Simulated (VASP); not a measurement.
# CuSi31 (a cell with a defect) in VASP: a series of runs, part 2 of 2

VASP 6.6.1. The steps go on from the part before.

### Step 3. Single point, r2SCAN

Contents of POSCAR:

```
CuSi31
1.0
   -5.4697269702      5.4697269702      5.4697269702
    5.4697269702     -5.4697269702      5.4697269702
    5.4697269702      5.4697269702     -5.4697269702
Si Cu
31 1
Direct
    0.0051840592      0.0032792751      0.2535324626
    0.0051347888      0.2534280635      0.0033933615
   -0.0052333668      0.4980349124      0.7482835096
   -0.0053029241      0.7482866105      0.4982030262
    0.2423007463     -0.0077248440     -0.0077406567
    0.2496487969      0.2505435575      0.7452837073
    0.2627764367      0.5176690528      0.5176222984
    0.2497665264      0.7454231121      0.2506431293
    0.4999141981      0.0064971252      0.7490361914
    0.5000412761      0.2440602810      0.4812390413
    0.4998460968      0.4809245704      0.2438607771
    0.4999511935      0.7488852013      0.0067452067
    0.7500599966     -0.0045422922      0.5006935769
    0.7573366903      0.2498126214      0.2498414050
    0.7501565159      0.5007310423     -0.0044285962
    0.7371114486      0.7548546702      0.7550296281
   -0.0001262009     -0.0006387606      0.4993861652
    0.0162378230      0.2570911826      0.2572419800
    0.0000044271      0.4994022389     -0.0005382518
   -0.0166597544      0.7406355954      0.7408236606
    0.2471534699     -0.0077254233      0.2430169814
    0.2470178938      0.2429893357     -0.0079128424
    0.2491946636      0.5030407240      0.7558127128
    0.2490319913      0.7557552440      0.5030222628
    0.4998453096     -0.0007384862     -0.0005535211
    0.4998980264      0.2580943574      0.7416810288
    0.4998409168      0.7414202456      0.2582142599
    0.7507163695      0.0065599616      0.7537897336
    0.7527482688      0.2449523231      0.4958688151
    0.7527946916      0.4958902993      0.2450572985
    0.7507957418      0.7538249972      0.0067343857
    0.4999576954      0.4993706960      0.4992720525
```

Contents of INCAR.step1:

```
SYSTEM = CuSi31
ALGO = Normal ; EDIFF = 1E-5
ENCUT = 580 ; GGA = PE
GGA_COMPAT = .False. ; ISMEAR = -1
LASPH = .True. ; LCHARG = .False.
LREAL = Auto ; LWAVE = .True.
NBANDS = 90 ; NELECT = 134.0
NELM = 120 ; PREC = Accurate
SIGMA = 0.01
```

Contents of INCAR.step2:

```
SYSTEM = CuSi31
ALGO = Normal ; EDIFF = 1E-6
ENCUT = 580 ; GGA_COMPAT = .False.
ISIF = 2 ; ISMEAR = -1
ISTART = 1 ; LASPH = .True.
LCHARG = .False. ; LMIXTAU = .True.
LREAL = Auto ; LWAVE = .False.
METAGGA = R2SCAN ; NBANDS = 90
NELECT = 134.0 ; NELM = 120
PREC = Accurate ; SIGMA = 0.01
```

Contents of KPOINTS:

```
Automatic mesh
0
Gamma
  1 1 1
  0.25 0.25 0.25
```

Potentials or basis: VASP PAW PBE potentials, release 64 (Si, Cu).

On the command line:

```
$ cat potpaw_PBE.64/Si/POTCAR potpaw_PBE.64/Cu/POTCAR > POTCAR
$ cp INCAR.step1 INCAR
$ mpirun -np 1 vasp_std > vasp.out
$ cp INCAR.step2 INCAR
$ mpirun -np 1 vasp_std > vasp.out
```

OUTCAR:

```text
SYSTEM = CuSi31
   EDIFF = 1E-6
   ENCUT = 580
   ISIF = 2
   ISMEAR = -1
   ISTART = 1
   LASPH = .True.
   LREAL = Auto
   METAGGA = R2SCAN
   NELECT = 134.0
   NELM = 120
   PREC = Accurate

 ion  position               nearest neighbor table
   1  0.005  0.003  0.254-  17 2.36  18 2.36  21 2.36  31 2.37
   2  0.005  0.253  0.003-  19 2.36  18 2.36  22 2.36  28 2.37
   3  0.995  0.498  0.748-  19 2.36  20 2.36  29 2.36  23 2.37
   4  0.995  0.748  0.498-  17 2.36  20 2.36  30 2.36  24 2.37
   5  0.242  0.992  0.992-  21 2.36  22 2.36  25 2.40  20 2.41
   6  0.250  0.251  0.745-  17 2.36  26 2.36  23 2.36  22 2.37
[... 24 lines left out ...]
  31  0.751  0.754  0.007-  16 2.35  12 2.36  15 2.36   1 2.37
  32  0.500  0.499  0.499-  11 2.37  10 2.37   7 2.37  16 2.37

  LATTYP: Found a body centered cubic cell.
 ALAT       =    10.9394539404

  Lattice vectors:

 A1 = (  -5.4697269702,   5.4697269702,   5.4697269702)
 A2 = (   5.4697269702,  -5.4697269702,   5.4697269702)
 A3 = (   5.4697269702,   5.4697269702,  -5.4697269702)

Analysis of symmetry for initial positions (statically):
=====================================================================
 Subroutine PRICEL returns:
 Original cell was already a primitive cell.

 Routine SETGRP: Setting up the symmetry group for a
 body centered cubic supercell.

 Subroutine GETGRP returns: Found  1 space group operations
 (whereof  1 operations were pure point group operations)
 out of a pool of 48 trial point group operations.

The static configuration has the point symmetry C_1 .

Analysis of symmetry for dynamics (positions and initial velocities):
=====================================================================
 Subroutine PRICEL returns:
 Original cell was already a primitive cell.

 Routine SETGRP: Setting up the symmetry group for a
 body centered cubic supercell.

[... 163 lines left out ...]
  Thomas-Fermi vector in A             =   2.094511
   LORBIT       =      0    0 simple, 1 ext, 2 COOP (PROOUT), +10 PAW based schemes
   METAGGA = R2SCAN    functional components
   LHFCALC =     F    Hartree Fock is set to
   AEXX    =    0.0000 exact exchange contribution
   IVDW    =     0    specifies the selected vdW correction
   LEPSILON=     F    determine dielectric tensor
   LRPA    =     F    only Hartree local field effects (RPA)
 non-spin polarized calculation
  energy-cutoff  :      580.00
  volume of cell :      654.57
 maximum number of plane-waves:     20736
 NGX is ok and might be reduce to    80
   NGX = 37   NGY = 37   NGZ = 37

 number of electron     133.9999998 magnetization

 Free energy of the ion-electron system (eV)
  ---------------------------------------------------
  ext. energy  EPLUGINS =         0.00000000
  ---------------------------------------------------
  free energy    TOTEN  =      -283.77837164 eV

  energy without entropy =     -283.77837164  energy(sigma->0) =     -283.77837164

 E-fermi :   5.5355     XC(G=0):  -9.7542

 val. band max:        5.3431267026   @ k =   0.2500   0.2500   0.2500
 cond. band min:       5.7335813058   @ k =   0.2500   0.2500   0.2500
 fundamental gap:      0.3904546032
 Fermi energy:         5.5354761014

 k-point     1 :       0.2500    0.2500    0.2500
  band No.  band energies     occupation
      1      -6.0871      2.00000
      2      -6.0862      2.00000
      3      -6.0620      2.00000
      4      -5.8413      2.00000
      5      -4.1374      2.00000
      6      -4.1366      2.00000
[... 71 lines left out ...]
     78       7.4311      0.00000
     79       7.4834      0.00000
 [bands above 79 left out]

------------------------ aborting loop because EDIFF is reached ----------------------------------------

  FORCE on cell =-STRESS in cart. coord.  units (eV):
  Direction    XX          YY          ZZ          XY          YZ          ZX
  --------------------------------------------------------------------------------------
  -------------------------------------------------------------------------------------
  Total       -6.4469805    -21.4498449    -21.4702257      0.0051518     -0.0036901     -0.0218009
  in kB      -15.7801091    -52.5022363    -52.5521219      0.0126098     -0.0090323     -0.0533616
  external PRESSURE =     -40.2781558 kB  Pullay stress =       0.0000000 kB

 VOLUME and BASIS-vectors are now :
 -----------------------------------------------------------------------------
  energy-cutoff  :      580.00
  volume of cell :      654.57
      direct lattice vectors                 reciprocal lattice vectors
    -5.469726970  5.469726970  5.469726970     0.000000000  0.091412241  0.091412241
     5.469726970 -5.469726970  5.469726970     0.091412241  0.000000000  0.091412241
     5.469726970  5.469726970 -5.469726970     0.091412241  0.091412241  0.000000000

 POSITION                                       TOTAL-FORCE (eV/Angst)
 -----------------------------------------------------------------------------------
      1.37633      1.39717     -1.34046        -0.009579      0.002621     -0.001186
      1.37666     -1.33954      1.39571        -0.008955     -0.006221      0.002452
      1.37592      6.80989      4.07231        -0.009249      0.002581     -0.006032
      1.37724      4.07283      6.80861        -0.010252     -0.001654     -0.003806
      9.52954      1.32523      1.32541         0.020343      0.000933      0.001535
      4.08139      4.07160     -1.34058         0.006478     -0.000897      0.002119
[... 24 lines left out ...]
      0.05340      0.02027      8.19303        -0.006501     -0.014262     -0.017790
      2.72767      2.73409      2.73517         0.005699      0.001317      0.000220
 -----------------------------------------------------------------------------------
    total drift:                               -0.009180     -0.000725     -0.004115

  FREE ENERGIE OF THE ION-ELECTRON SYSTEM (eV)
  ---------------------------------------------------
  free  energy   TOTEN  =      -283.7783716428 eV

  energy  without entropy=     -283.7783716392  energy(sigma->0) =     -283.77837164
```

OSZICAR.step1:

```text
N       E                     dE             d eps       ncg     rms          rms(c)
DAV:   1     0.551311053325E+03    0.55131E+03   -0.52649E+04   180   0.137E+03
DAV:   2    -0.101354810750E+03   -0.65267E+03   -0.61127E+03   190   0.236E+02
DAV:   3    -0.175865375425E+03   -0.74511E+02   -0.70818E+02   240   0.761E+01
[... 15 lines left out ...]
DAV:  19    -0.173089080653E+03    0.68793E-04   -0.12481E-04   224   0.103E-01    0.127E-01
DAV:  20    -0.173089106636E+03   -0.25983E-04   -0.89785E-06   128   0.412E-02    0.125E-01
DAV:  21    -0.173088830839E+03    0.27580E-03   -0.41809E-04   240   0.436E-01    0.404E-02
DAV:  22    -0.173088844113E+03   -0.13274E-04   -0.15670E-04   176   0.296E-02    0.305E-02
DAV:  23    -0.173088836550E+03    0.75628E-05   -0.16348E-06   120   0.205E-02
   1 F= -.17308884E+03 E0= -.17308884E+03  d E =-.956355E-07
```

Run time: 6.9 min. Hardware: 1 thread of Intel Xeon 6975P-C (Granite Rapids), shared host; peak memory 1.1 GiB.

What came out:

| Item | Value |
| --- | --- |
| Free energy | -283.7784 eV |
| Largest force | 0.035 eV/Å |

Forces in eV/Å, atoms in the order of the input:
```
Si  -0.010  0.003 -0.001
Si  -0.009 -0.006  0.002
Si  -0.009  0.003 -0.006
Si  -0.010 -0.002 -0.004
Si   0.020  0.001  0.002
Si   0.006 -0.001  0.002
Si   0.023 -0.009 -0.019
Si   0.008 -0.001 -0.007
Si  -0.022 -0.002 -0.001
Si  -0.025  0.011 -0.022
Si  -0.023 -0.010  0.017
Si  -0.024 -0.005  0.005
Si   0.008  0.006 -0.004
Si   0.020  0.004  0.001
Si   0.007  0.001  0.004
Si   0.018  0.005  0.014
Si   0.000  0.003  0.000
Si  -0.020 -0.009 -0.002
Si   0.000 -0.001 -0.003
Si  -0.023  0.008  0.017
Si   0.012 -0.005  0.016
Si   0.007  0.020 -0.016
Si  -0.007  0.009  0.014
Si  -0.005  0.013  0.017
Si   0.001 -0.002  0.003
Si   0.019  0.010 -0.008
Si   0.023 -0.012  0.016
Si  -0.004 -0.009 -0.014
Si   0.011 -0.018  0.016
Si   0.008  0.009 -0.020
Si  -0.007 -0.014 -0.018
Cu   0.006  0.001  0.000
```

Caveat: the k points lie up to 0.81 Å⁻¹ apart; the cell carries a net charge on a neutralising background, which shifts energy and pressure; the cell is charged against a uniform background, so pressure and absolute levels hang on convention; the PAW data sets were made with another functional, which shifts forces and pressure a little.
